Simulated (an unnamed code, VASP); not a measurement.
# BaLiF3 in two plane-wave programs, part 2 of 2

Wanted: the spread between two codes on one cell, functional and k mesh. The cell is taken from a series of runs on this material, whose earlier steps may have relaxed, scaled, displaced or heated it; both programs get it as it stands.

VASP 6.6.1 and the unnamed code.

So far: Set-up; VASP: relaxation of cell and atoms, BLYP.

## (3) the unnamed code: relaxation of cell and atoms, BLYP

Level of this step: the unnamed code beside VASP: Kohn-Sham DFT, plane waves, BLYP (unnamed code).

The unnamed code runs on its default PAW (the set named soft_2) files.

The same cell, functional (in two slightly different forms), mesh and smearing now go to the unnamed code, which takes its cutoff from its data sets.

File input.yaml:

```yaml
crystal:
  lattice:
    - [3.98858164, 0.0, 0.0]
    - [0.0, 3.98858164, 0.0]
    - [0.0, 0.0, 3.98858164]
  atoms:
    - { symbol: Ba, position: [0.0, 0.0, 0.0] }
    - { symbol: Li, position: [0.5, 0.5, 0.5] }
    - { symbol: F, position: [0.0, 0.5, 0.5] }
    - { symbol: F, position: [0.5, 0.5, 0.0] }
    - { symbol: F, position: [0.5, 0.0, 0.5] }
kpoints:
  mp_grid: { grid: [6, 6, 6] }
hamiltonian:
  xc: blyp
scf:
  occupations: { method: gaussian, width: 0.02 }
output:
  forces: true
  stress: true
  eigenvalues: true
relax:
  adjacent_minimum: "off"
  f_tol: 0.005
  max_steps: 60
  cell: { stress_tol: 0.03 }
```

On the command line:

```console
$ dft run input.yaml --threads 4 --pin off --max-ram 16384MiB --backend cpu --events-out ev --progress --plain --runs-dir out
```

Numbers of over 12 decimals in the logs are rounded to 6 here.

The program printed:

```text
Engine: dft, x86_64-unknown-linux-gnu
Pseudopotentials: kind: paw
Pseudopotential: Ba, paw, valence charge 10, recommended cutoff 420 eV (normal), Ba.paw
Pseudopotential: Li, paw, valence charge 3, recommended cutoff 420 eV (normal), Li.paw
Pseudopotential: F, paw, valence charge 7, recommended cutoff 420 eV (normal), F.paw
Functional definition: BLYP
  parameter beta = 0.0042
  parameter a = 0.04918
  parameter b = 0.132
  parameter c = 0.2533
  parameter d = 0.349
  exchange = b88_x(beta = beta)
  correlation = lyp_c(a = a, b = b, c = c, d = d)
Crystal: 5 atoms, lattice volume = 63.453 Å³
Basis set: ecut = 420 eV, 1237 PW (Γ), exchange–correlation on 54×54×54 points (8 copies of the dense FFT grid, shifted against one another)
Bands: 22, of which v1, the nominal top of the filled ones, is band 17 counted from 1 (16 counted from 0)
Symmetry: 48 space group operations
Space group: Pm-3m (ITA 221), of the structure as read, at distance tolerance 4.0e-5 Å
k-points: 20 of 216
Non-local potential: Ba, projectors of the file, l = 0: 3, l = 1: 2, l = 2: 2, l = 3: 2
Non-local potential: Li, projectors of the file, l = 0: 3, l = 1: 2, l = 2: 1
Non-local potential: F, projectors of the file, l = 0: 2, l = 1: 2, l = 2: 1
PAW form: soft (Blöchl's): semilocal exchange-correlation on the pseudo side does not see the compensation charge
PAW frozen core: Ba, regenerated for the run's functional, and the local potential with it (the file was generated under x = pbe(κ = 0.804, μ = 0.219515), c = pbe(β = 0.066725))
PAW frozen core: F, regenerated for the run's functional, and the local potential with it (the file was generated under x = pbe(κ = 0.804, μ = 0.219515), c = pbe(β = 0.066725))
PAW one-centre angular grid: Ba, 194 points (default); XC on 64 Gauss nodes
PAW one-centre angular grid: Li, 110 points (default); XC on 96 Gauss nodes
PAW one-centre angular grid: F, 110 points (default); XC on 64 Gauss nodes
Initial density: superposition of atomic densities (neutral atoms: chi_scale 0, normalization atom), corrected by the library's trained network
Initial wavefunctions: pseudopotential atomic-orbital guess
Functional: x = b88, c = lyp
SCF iter   1: F=—  HF=-8615.341195 eV  |F-HF|=—  |Δ(HF+E_count)|=         —  Δρ=1.28e-2  dr2=5.54e-2  ethr=1.77e-3  ⟨swp⟩=10.8  Hψ=2979  notcnv=0
preconditioner: auto → Resta (q_TF=auto, 2.459 Å⁻¹)  ε∞=3.4  [insulator: Δε(μ)=7.118 eV  Ē_g=17.115 eV  σ=0.020 eV  W_gap=1.00  n_scr=18 (ndim 8)  ℏωp=26.4 eV  f_vac=0.000  D(μ)=0.00/eV (n_scr^D=0)  ε∞_Penn≈3.4]
SCF iter   2: F=—  HF=-8615.327064 eV  |F-HF|=—  |Δ(HF+E_count)|=   1.41e-2  Δρ=2.96e-3  dr2=3.07e-3  ethr=1.63e-4  ⟨swp⟩=2.6  Hψ=986  notcnv=0  defer=19
SCF iter   3: F=—  HF=-8615.326445 eV  |F-HF|=—  |Δ(HF+E_count)|=   6.19e-4  Δρ=8.75e-4  dr2=2.03e-4  ethr=9.03e-6  ⟨swp⟩=2.0  Hψ=674  notcnv=0  defer=20
SCF iter   4: F=—  HF=-8615.326538 eV  |F-HF|=—  |Δ(HF+E_count)|=   9.29e-5  Δρ=1.43e-4  dr2=1.61e-5  ethr=5.97e-7  ⟨swp⟩=2.0  Hψ=765  notcnv=0  defer=20
SCF iter   5: F=—  HF=-8615.325729 eV  |F-HF|=—  |Δ(HF+E_count)|=   8.09e-4  Δρ=4.71e-5  dr2=1.09e-6  ethr=4.74e-8  ⟨swp⟩=2.0  Hψ=760  notcnv=0  defer=20
SCF iter   6: F=-8615.325729 eV  HF=-8615.325729 eV  |F-HF|=1.27e-8  |Δ(HF+E_count)|=   1.64e-7  Δρ=5.54e-6  dr2=3.51e-8  ethr=2.94e-10  ⟨swp⟩=9.8  Hψ=2255  notcnv=0
SCF 1 converged in 6 iterations: F = -8615.325729 eV  dr2 = 3.51e-8
  greatest PAW one-centre occupation: 1.000 electrons in one spin orbital (limit 2), on the Li atom at site 1 (counted from 0), in its partial waves of l = 0
relax step   1: F+E_penalty+E_count = -8615.32572869 eV  Δ(F+E_penalty+E_count) = +0.000e0 eV  max|allowed force component| = 2.761e-29 eV/Å  Δτ_max = 0.0000 Å  P = +5.082 GPa  Ω = 63.453 Å³  (6 SCF iters, dr2 threshold 1.00e-7 eV, accepted)
[...]
relax step   4: F+E_penalty+E_count = -8615.39026316 eV  Δ(F+E_penalty+E_count) = -2.141e-2 eV  max|allowed force component| = 3.155e-29 eV/Å  Δτ_max = 0.0000 Å  P = +0.585 GPa  Ω = 67.237 Å³  stress off target by 5.85e-1 GPa  SCF on the basis re-selected at this cell (its energy is not comparable with the rows above)  (6 SCF iters)
[...]
relax step   5: F+E_penalty+E_count = -8615.38943695 eV  Δ(F+E_penalty+E_count) = +8.262e-4 eV  max|allowed force component| = 3.647e-29 eV/Å  Δτ_max = 0.0000 Å  P = +0.078 GPa  Ω = 67.727 Å³  energy of the carried Pulay correction = -1.834e-3 eV  (4 SCF iters, dr2 threshold 5.00e-7 eV, accepted)
[...]
relax step   6: F+E_penalty+E_count = -8615.38916364 eV  Δ(F+E_penalty+E_count) = +2.733e-4 eV  max|allowed force component| = 8.825e-30 eV/Å  Δτ_max = 0.0000 Å  P = +0.001 GPa  Ω = 67.803 Å³  energy of the carried Pulay correction = -2.126e-3 eV  (4 SCF iters, dr2 threshold 1.51e-8 eV, accepted)
[...]
relax step   7: F+E_penalty+E_count = -8615.39110724 eV  Δ(F+E_penalty+E_count) = -1.944e-3 eV  max|allowed force component| = 1.210e-29 eV/Å  Δτ_max = 0.0000 Å  P = +0.026 GPa  Ω = 67.803 Å³  stress off target by 2.62e-2 GPa  SCF on the basis re-selected at this cell (its energy is not comparable with the rows above)  (6 SCF iters)
basis re-selected at this cell: Δ(F+E_penalty+E_count) = -1.944e-3 eV, ΔP = +0.025 GPa vs the last step (what re-selecting the basis moved, of the pressure what is left beyond the Pulay correction that the steps carried, after the strain that the cell walked since its last selection, with what the two solves' SCF thresholds leave and, on support functions, any second-order correction that the steps lacked; it is no m [...]
SCF converged after 6 iterations
Free energy (F): -8615.391107 eV
Harris-Foulkes:  -8615.391107 eV  (|F-HF|=0.00e0)
Internal energy: -8615.391107 eV  (E = F + TS)
E sigma→0 (E₀):  -8615.391107 eV
Fermi energy:    7.814145 eV
--- Per-component energies (eV) ---
  E_band       = -163.728028
  E_kinetic    = 811.598001
  E_local      = -1987.786944  (includes V_loc(G=0)·N_el)
  E_nonlocal   = 246.184824
  E_hartree    = 734.959588
  E_xc         = -417.010937
  E_vxc        = -453.975572  (∫ρ·V_xc dr)
  E_paw        = -5880.276697  (= ΣΔE_a)
  E_vpaw       = -249.673913  (= ΣTr[D̂ρ^β])
  E_aug_tail   = 0.006370  (compensation charges beyond the density's cutoff)
  E_ewald      = -2123.154378
  E_core_change = 0.089067  (= ΣΔE_core)
  E_smearing   = -0.000000  (= −TS)
  E_closure    = -0.000000  (closes the sum)
  Σ components = -8615.391107   (vs F -8615.391107, Δ=0.00e0)
--- Forces (eV/Å), atoms counted from 1 ---
  atom   1  Ba    -0.00000000     0.00000000    -0.00000000
  atom   2  Li     0.00000000     0.00000000     0.00000000
  atom   3  F      0.00000000     0.00000000     0.00000000
  atom   4  F      0.00000000     0.00000000    -0.00000000
  atom   5  F     -0.00000000     0.00000000     0.00000000
  max |Σ_I F_I| component: 1.29e-29 eV/Å
--- Stress (GPa, compression-positive) ---
        0.026224       0.000000       0.000000
       -0.000000       0.026224      -0.000000
        0.000000      -0.000000       0.026224
  P = ⅓ Tr σ = 0.0262 GPa (0.262 kbar)
--- Band table (eV; the first three rows and the last of 20) ---
  k-point 0: bands = [... 13 lower, 3.6957, 4.4132, 4.4132, 4.4132, 11.2150, 11.2150, 12.2649, 14.1793, ... 1 higher]
  k-point 1: bands = [... 13 lower, 3.6498, 4.2025, 4.3424, 4.3424, 11.5080, 11.6339, 12.8181, 14.2557, ... 1 higher]
  k-point 2: bands = [... 13 lower, 3.6475, 3.7668, 4.1657, 4.1657, 12.1327, 12.4396, 14.4274, 14.4402, ... 1 higher]
  k-point 19: bands = [... 13 lower, 4.2581, 4.3081, 4.3081, 4.3081, 12.4143, 12.4143, 12.4143, 15.9366, ... 1 higher]
--- Relaxed structure (5 steps of the walk, 5 accepted, 2 SCFs on fresh bases) ---
  F+E_penalty+E_count = -8615.39110724 eV   max|allowed force component| = 1.210e-29 eV/Å   (the final SCF, on the basis selected at the relaxed cell)
  cell:  # Å, volume = 67.8025 Å³
    - [4.077700, 0, 0]
    - [0, 4.077700, 0.0]
    - [0, 0.0, 4.077700]
  atoms:
    - { symbol: Ba, position: [0, 0, 0] }
    - { symbol: Li, position: [0.5, 0.5, 0.5] }
    - { symbol: F, position: [0, 0.5, 0.5] }
    - { symbol: F, position: [0.5, 0.5, 0] }
    - { symbol: F, position: [0.5, 0, 0.5] }
```

The job ended after 3.1 s (4 threads of Intel Xeon 6975P-C (Granite Rapids), shared host; peak memory 0.4 GiB).

## (4) Comparison

Known differences besides the potentials themselves: the cutoff is 420 eV in the unnamed code and 600 eV in VASP; the unnamed code makes its cores anew for this functional, VASP keeps those of its PBE data sets; VASP's log shows a relativistic correction to its local exchange, the unnamed code's none; the unnamed code adds a Pulay correction to the stress that steers its cell, VASP none. Total energies have different zeros and are not compared.

Compared:

```
                                         quantity  unnamed  VASP  difference
                                      volume (Å³)   67.80  68.45     -0.95 %
edge a after relaxation, in the typed setting (Å)   4.078  4.091     -0.32 %
```

## (5) Results

```
difference in volume (relaxation of cell and atoms, BLYP) : -0.95 %
```

The difference in volume is -0.95 % (relaxation of cell and atoms, BLYP), within the 1.2 % picked in this series as the mark of a large difference, as far as the stopping tolerances let one tell. Such differences can come from data sets, numerical settings and the points named under the comparisons, not from the functional's error against experiment.

[Lines on the potential files, build, host, timing and source positions are cut from VASP's logs without a mark.]

[Logs are printed without paths, hosts, clocks, repeated set-up lines and the standing remarks that a program may print on its own settings, such as how far it seeks lower states.]

[Hosts, paths, dates, database ids (printed as entryN), source tags and the programs' standing remarks are cut or masked in the printed files.]

[VASP runs that did not converge can be left out without a line of their own.]
